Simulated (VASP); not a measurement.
# YIn (P4/mmm) in VASP: notebook

One crystal, YIn, is run at these levels: PBEsol; tasks: single point.

Program: VASP 6.6.1. These are calculated values, not measurements. Logs are shortened: lines on timing, memory, paths and dates and some standing lists are left out, and cuts for length are marked.

## 1. Starting point

Symmetry: P4/mmm, No. 123, tetragonal system. The conventional cell has a = 3.482 Å, b = 3.482 Å, c = 4.124 Å, α = 90.00°, β = 90.00°, γ = 90.00°. Y (site symmetry 4/mmm) has 8 In at 3.21 Å and 4 Y at 3.48 Å as nearest neighbours. In (site symmetry 4/mmm) has 8 Y at 3.21 Å and 4 In at 3.48 Å as nearest neighbours.

The cell comes from a database or a generator and needn't be the stable form of this composition.

## 2. Single point, PBEsol

The input, INCAR:

```
PREC = Accurate
ENCUT = 520
EDIFF = 1E-7
ISMEAR = -1
SIGMA = 0.1
LREAL = False
LASPH = True
NELM = 100
ALGO = Normal
ISIF = 2
LWAVE = False
LCHARG = True
GGA = PS
LELF = True
LVHAR = True
NBANDS = 19
```

The input, KPOINTS:

```
regular mesh
0
Gamma
  8 8 7
```

The input, POSCAR:

```
YIn
1.0
    3.4823821275      0.0000000000      0.0000000000
    0.0000000000      3.4823821275      0.0000000000
    0.0000000000      0.0000000000      4.1238462277
Y In
1 1
Direct
    0.0000000000      0.0000000000      0.0000000000
    0.5000000000      0.5000000000      0.5000000000
```

Potentials or basis: VASP PAW PBE potentials, release 64 (Y_sv, In_d).

Run with:

```sh
cat potpaw_PBE.64/Y_sv/POTCAR potpaw_PBE.64/In_d/POTCAR > POTCAR
mpirun -np 1 vasp_std > vasp.out
```

OUTCAR:

```text
PREC = Accurate
   ENCUT = 520
   EDIFF = 1E-7
   ISMEAR = -1
   LREAL = False
   LASPH = True
   NELM = 100
   ISIF = 2
   GGA = PS

 ion  position               nearest neighbor table
   1  0.000  0.000  0.000-   2 3.21   2 3.21   2 3.21   2 3.21   2 3.21   2 3.21   2 3.21   2 3.21

   2  0.500  0.500  0.500-   1 3.21   1 3.21   1 3.21   1 3.21   1 3.21   1 3.21   1 3.21   1 3.21

  LATTYP: Found a simple tetragonal cell.
 ALAT       =     3.4823821275
 C/A-ratio  =     1.1842026741

  Lattice vectors:

 A1 = (   3.4823821275,   0.0000000000,   0.0000000000)
 A2 = (   0.0000000000,   3.4823821275,   0.0000000000)
 A3 = (   0.0000000000,   0.0000000000,   4.1238462277)

Analysis of symmetry for initial positions (statically):
=====================================================================
 Subroutine PRICEL returns:
 Original cell was already a primitive cell.

 Routine SETGRP: Setting up the symmetry group for a
 simple tetragonal supercell.

 Subroutine GETGRP returns: Found 16 space group operations
 (whereof 16 operations were pure point group operations)
 out of a pool of 16 trial point group operations.

The static configuration has the point symmetry D_4h.

Analysis of symmetry for dynamics (positions and initial velocities):
=====================================================================
 Subroutine PRICEL returns:
 Original cell was already a primitive cell.

 Routine SETGRP: Setting up the symmetry group for a
 simple tetragonal supercell.

 Subroutine GETGRP returns: Found 16 space group operations
 (whereof 16 operations were pure point group operations)
 out of a pool of 16 trial point group operations.

The dynamic configuration has the point symmetry D_4h.

 Subroutine INISYM returns: Found 16 space group operations
 (whereof 16 operations are pure point group operations),
 and found     1 'primitive' translations

----------------------------------------------------------------------------------------

                                     Primitive cell

  volume of cell :      50.0098

  direct lattice vectors                    reciprocal lattice vectors
     3.482382128  0.000000000  0.000000000     0.287159755  0.000000000  0.000000000
     0.000000000  3.482382128  0.000000000     0.000000000  0.287159755  0.000000000
     0.000000000  0.000000000  4.123846228     0.000000000  0.000000000  0.242492068

  length of vectors
     3.482382128  3.482382128  4.123846228     0.287159755  0.287159755  0.242492068

  position of ions in fractional coordinates (direct lattice)
     0.000000000  0.000000000  0.000000000
     0.500000000  0.500000000  0.500000000

  ion indices of the primitive-cell ions
   primitive index   ion index
                 1           1
                 2           2

----------------------------------------------------------------------------------------

 KPOINTS: regular mesh

Automatic generation of k-mesh.
 Grid dimensions read from file:
 generate k-points for:    8    8    7

 Generating k-lattice:

  Cartesian coordinates                     Fractional coordinates (reciprocal lattice)
     0.035894969  0.000000000  0.000000000     0.125000000  0.000000000  0.000000000
     0.000000000  0.035894969  0.000000000     0.000000000  0.125000000  0.000000000
     0.000000000  0.000000000  0.034641724     0.000000000  0.000000000  0.142857143

  Length of vectors
     0.035894969  0.035894969  0.034641724

  Shift w.r.t. Gamma in fractional coordinates (k-lattice)
     0.000000000  0.000000000  0.000000000

 Subroutine IBZKPT returns following result:
 ===========================================

 Found     60 irreducible k-points:

 Following reciprocal coordinates:
            Coordinates               Weight
  0.000000  0.000000  0.000000      1.000000
  0.125000  0.000000  0.000000      4.000000
  0.250000  0.000000  0.000000      4.000000
  0.375000  0.000000  0.000000      4.000000
  0.500000  0.000000  0.000000      2.000000
  0.125000  0.125000  0.000000      4.000000
[... 16 lines left out ...]
  0.375000  0.125000  0.142857     16.000000
  0.500000  0.125000  0.142857      8.000000
 [... further k-points ...]
   k-points           NKPTS =     60   k-points in BZ     NKDIM =     60   number of bands    NBANDS=     19
   number of dos      NEDOS =    301   number of ions     NIONS =      2
   total plane-waves  NPLWV =  25088
   dimension x,y,z NGX =    28 NGY =   28 NGZ =   32
   dimension x,y,z NGXF=    56 NGYF=   56 NGZF=   64
   ions per type =               1   1
   NGX,Y,Z   is equivalent  to a cutoff of  13.37, 13.37, 12.90 a.u.
   NGXF,Y,Z  is equivalent  to a cutoff of  26.73, 26.73, 25.80 a.u.
 SYSTEM =  unknown system
   PREC   = accura    normal or accurate (medium, high low for compatibility)
   ISTART =      0    job   : 0-new  1-cont  2-samecut
   ICHARG =      2    charge: 1-file 2-atom 10-const
   ISPIN  =      1    spin polarized calculation?
   LNONCOLLINEAR =      F non collinear calculations
   LSORBIT =      F    spin-orbit coupling
   LASPH  =      T    aspherical Exc in radial PAW
   ENCUT  =  520.0 eV  38.22 Ry    6.18 a.u.   6.47  6.47  7.67*2*pi/ulx,y,z
   NELM   =    100;   NELMIN=  2; NELMDL= -5     # of ELM steps
   EDIFF  = 0.1E-06   stopping-criterion for ELM
   LREAL  =      F    real-space projection
   EDIFFG = 0.1E-05   stopping-criterion for IOM
   NSW    =      0    number of steps for IOM
   IBRION =     -1    ionic relax: 0-MD 1-quasi-New 2-CG
   NFREE  =      0    steps in history (QN), initial steepest desc. (CG)
   ISIF   =      2    stress and relaxation
   ISYM   =      2    0-nonsym 1-usesym 2-fastsym
   POTIM  = 0.5000    time-step for ionic-motion
   TEBEG  =    0.0;   TEEND  =   0.0 temperature during run
   PSTRESS=    0.0 pullay stress
   NELECT =      24.0000    total number of electrons
   NUPDOWN=      -1.0000    fix difference up-down
   EMIN   =  10.00;   EMAX   =-10.00  energy-range for DOS
   EFERMI =   0.00;   METHOD = LEGACY
   ISMEAR =    -1;   SIGMA  =   0.10  broadening in eV -4-tet -1-fermi 0-gaus
   EFERMI_NEDOS =   21; number of points for ismear=-14 and -15
   IALGO  =     38    algorithm
   IMIX   =      4    mixing-type and parameters
     AMIX     =   0.40;   BMIX     =  1.00
     AMIX_MAG =   1.60;   BMIX_MAG =  1.00
  volume/ion in A,a.u.               =      25.00       168.74
  Fermi-wavevector in a.u.,A,eV,Ry     =   1.281721  2.422101 22.351767  1.642809
  Thomas-Fermi vector in A             =   2.414074
   LORBIT       =      0    0 simple, 1 ext, 2 COOP (PROOUT), +10 PAW based schemes
   GGA     = PS    functional components
   LHFCALC =     F    Hartree Fock is set to
   AEXX    =    0.0000 exact exchange contribution
   IVDW    =     0    specifies the selected vdW correction
   LEPSILON=     F    determine dielectric tensor
   LRPA    =     F    only Hartree local field effects (RPA)
 non-spin polarized calculation
  energy-cutoff  :      520.00
  volume of cell :       50.01
 maximum number of plane-waves:      1372
 NGX is ok and might be reduce to    28
   NGX = 13   NGY = 13   NGZ = 15

 number of electron      24.0000003 magnetization

 Free energy of the ion-electron system (eV)
  ---------------------------------------------------
  ext. energy  EPLUGINS =         0.00000000
  ---------------------------------------------------
  free energy    TOTEN  =       -10.93891515 eV

  energy without entropy =      -10.89810854  energy(sigma->0) =      -10.91851185

 E-fermi :   6.2368     XC(G=0): -10.6560

 val. band max:        6.1920437916   @ k =   0.1250   0.1250   0.2857
 cond. band min:       6.2596316449   @ k =   0.1250   0.0000   0.4286
 fundamental gap:      0.0675878532
 Fermi energy:         6.2367992139

 k-point     1 :       0.0000    0.0000    0.0000
  band No.  band energies     occupation
      1     -36.3804      2.00000
      2     -16.4340      2.00000
      3     -16.2264      2.00000
      4     -16.2264      2.00000
      5      -8.1098      2.00000
      6      -8.0169      2.00000
[... 11 lines left out ...]
     18      10.7332      0.00000
     19      13.3987      0.00000

 k-point     2 :       0.1250    0.0000    0.0000
  band No.  band energies     occupation
      1     -36.3755      2.00000
      2     -16.4281      2.00000
      3     -16.2929      2.00000
      4     -16.2212      2.00000
      5      -8.0866      2.00000
      6      -8.0011      2.00000
[... 11 lines left out ...]
     18      11.8506      0.00000
     19      14.0450      0.00000

 k-point     3 :       0.2500    0.0000    0.0000
  band No.  band energies     occupation
      1     -36.3638      2.00000
      2     -16.4495      2.00000
      3     -16.4139      2.00000
      4     -16.2086      2.00000
      5      -8.0521      2.00000
      6      -7.9518      2.00000
[... 11 lines left out ...]
     18      13.1075      0.00000
     19      14.0612      0.00000

 k-point     4 :       0.3750    0.0000    0.0000
  band No.  band energies     occupation
      1     -36.3521      2.00000
      2     -16.6010      2.00000
      3     -16.3997      2.00000
      4     -16.1960      2.00000
      5      -8.0344      2.00000
      6      -7.9704      2.00000
[... 11 lines left out ...]
     18      13.1137      0.00000
     19      14.5564      0.00000

 k-point     5 :       0.5000    0.0000    0.0000
  band No.  band energies     occupation
      1     -36.3472      2.00000
      2     -16.6624      2.00000
      3     -16.3937      2.00000
      4     -16.1908      2.00000
      5      -8.0288      2.00000
      6      -7.9780      2.00000
[... 11 lines left out ...]
     18      13.7767      0.00000
     19      15.2950      0.00000
[... 334 lines left out ...]
      2     -16.4416      2.00000
      3     -16.2901      2.00000
      4     -16.2813      2.00000
      5      -8.0571      2.00000
      6      -7.9787      2.00000
[... 11 lines left out ...]
     18      11.4527      0.00000
     19      15.5519      0.00000

 k-point    22 :       0.2500    0.1250    0.1429
  band No.  band energies     occupation
      1     -36.3584      2.00000
      2     -16.4406      2.00000
      3     -16.4237      2.00000
      4     -16.2707      2.00000
      5      -8.0139      2.00000
      6      -7.9605      2.00000
[... 11 lines left out ...]
     18      12.3934      0.00000
     19      15.1309      0.00000

 k-point    23 :       0.3750    0.1250    0.1429
  band No.  band energies     occupation
      1     -36.3468      2.00000
      2     -16.5881      2.00000
      3     -16.4081      2.00000
      4     -16.2560      2.00000
      5      -7.9968      2.00000
      6      -7.9878      2.00000
[... 11 lines left out ...]
     18      13.4419      0.00000
     19      14.1991      0.00000

 k-point    24 :       0.5000    0.1250    0.1429
  band No.  band energies     occupation
      1     -36.3419      2.00000
      2     -16.6482      2.00000
      3     -16.4012      2.00000
      4     -16.2498      2.00000
      5      -7.9996      2.00000
      6      -7.9920      2.00000
[... 11 lines left out ...]
     18      13.5394      0.00000
     19      13.5593      0.00000

 [... further k-points ...]
[... 5 lines left out ...]
  --------------------------------------------------------------------------------------
  -------------------------------------------------------------------------------------
  Total        0.3425749      0.3425749      0.3558960      0.0000000      0.0000000      0.0000000
  in kB       10.9751579     10.9751579     11.4019297      0.0000000      0.0000000      0.0000000
  external PRESSURE =      11.1174152 kB  Pullay stress =       0.0000000 kB

 VOLUME and BASIS-vectors are now :
 -----------------------------------------------------------------------------
  energy-cutoff  :      520.00
  volume of cell :       50.01
      direct lattice vectors                 reciprocal lattice vectors
     3.482382128  0.000000000  0.000000000     0.287159755  0.000000000  0.000000000
     0.000000000  3.482382128  0.000000000     0.000000000  0.287159755  0.000000000
     0.000000000  0.000000000  4.123846228     0.000000000  0.000000000  0.242492068

 POSITION                                       TOTAL-FORCE (eV/Angst)
 -----------------------------------------------------------------------------------
      0.00000      0.00000      0.00000         0.000000      0.000000      0.000000
      1.74119      1.74119      2.06192         0.000000      0.000000      0.000000
 -----------------------------------------------------------------------------------
    total drift:                                0.000000      0.000000      0.000000

  FREE ENERGIE OF THE ION-ELECTRON SYSTEM (eV)
  ---------------------------------------------------
  free  energy   TOTEN  =       -10.9389151511 eV

  energy  without entropy=      -10.8981085410  energy(sigma->0) =      -10.91851185
```

Run time: 46 s. Hardware: 1 thread of Intel Xeon Platinum 8488C (Sapphire Rapids), shared host; peak memory 0.22 GiB.

What came out:

* Free energy: -10.9389 eV
* Pressure: 1.1 GPa
* Band gap on the k mesh: none (metal or under the smearing width)

Levels at points of the mesh, in eV from the Fermi level:
```tsv
k point	band 10	band 11	band 12	band 13	band 14	band 15
(0.00, 0.00, 0.00)	-8.23	-0.57	-0.26	1.34	3.62	3.62
(0.50, 0.00, 0.00)	-5.27	-4.05	-0.60	0.22	1.62	3.75
(0.50, 0.50, 0.00)	-4.51	-1.02	-1.02	0.27	1.54	1.54
```

Caveat: the PAW data sets were made with another functional, which shifts forces and pressure a little.

## 3. Single point, PBEsol

This run uses another cell than the first one, of 25.79 Å³/atom, 1.032 times its volume.

The input, INCAR:

```
  PREC = Accurate
  ENCUT = 520
  EDIFF = 1E-7
  ISMEAR = -1
  SIGMA = 0.1
  LREAL = F
  LASPH = T
  NELM = 100
  ALGO = Normal
  ISIF = 2
  LWAVE = F
  LCHARG = F
  GGA = PS
  NBANDS = 19
```

The input, KPOINTS:

```
Automatic mesh
0
Gamma
  8 8 7
```

The input, POSCAR:

```
YIn
1.0
    3.5186595521      0.0000000000      0.0000000000
    0.0000000000      3.5186595521      0.0000000000
    0.0000000000      0.0000000000      4.1668060510
Y In
1 1
Direct
    0.0000000000      0.0000000000      0.0000000000
    0.5000000000      0.5000000000      0.5000000000
```

Potentials or basis: VASP PAW PBE potentials, release 64 (Y_sv, In_d).

Run with:

```sh
cat potpaw_PBE.64/Y_sv/POTCAR potpaw_PBE.64/In_d/POTCAR > POTCAR
mpirun -np 1 vasp_std > vasp.out
```

Run time: 46 s. Hardware: 1 thread of Intel Xeon Platinum 8488C (Sapphire Rapids), shared host; peak memory 0.22 GiB.

It converged, with:

| Item | Value |
| --- | --- |
| Free energy | -10.9402 eV |
| Pressure | -0.9 GPa |
| Band gap on the k mesh | none (metal or under the smearing width) |

Levels at points of the mesh, in eV from the Fermi level:
```csv
k point,band 9,band 10,band 11,band 12,band 13,band 14,band 15,band 16
"(0.00, 0.00, 0.00)",-14.11,-8.10,-0.55,-0.24,1.27,3.50,3.50,4.29
"(0.50, 0.00, 0.00)",-14.05,-5.25,-3.96,-0.57,0.24,1.59,3.64,5.63
"(0.50, 0.50, 0.00)",-13.97,-4.45,-1.02,-1.02,0.25,1.50,1.50,3.95
```

Caveat: the PAW data sets were made with another functional, which shifts forces and pressure a little.
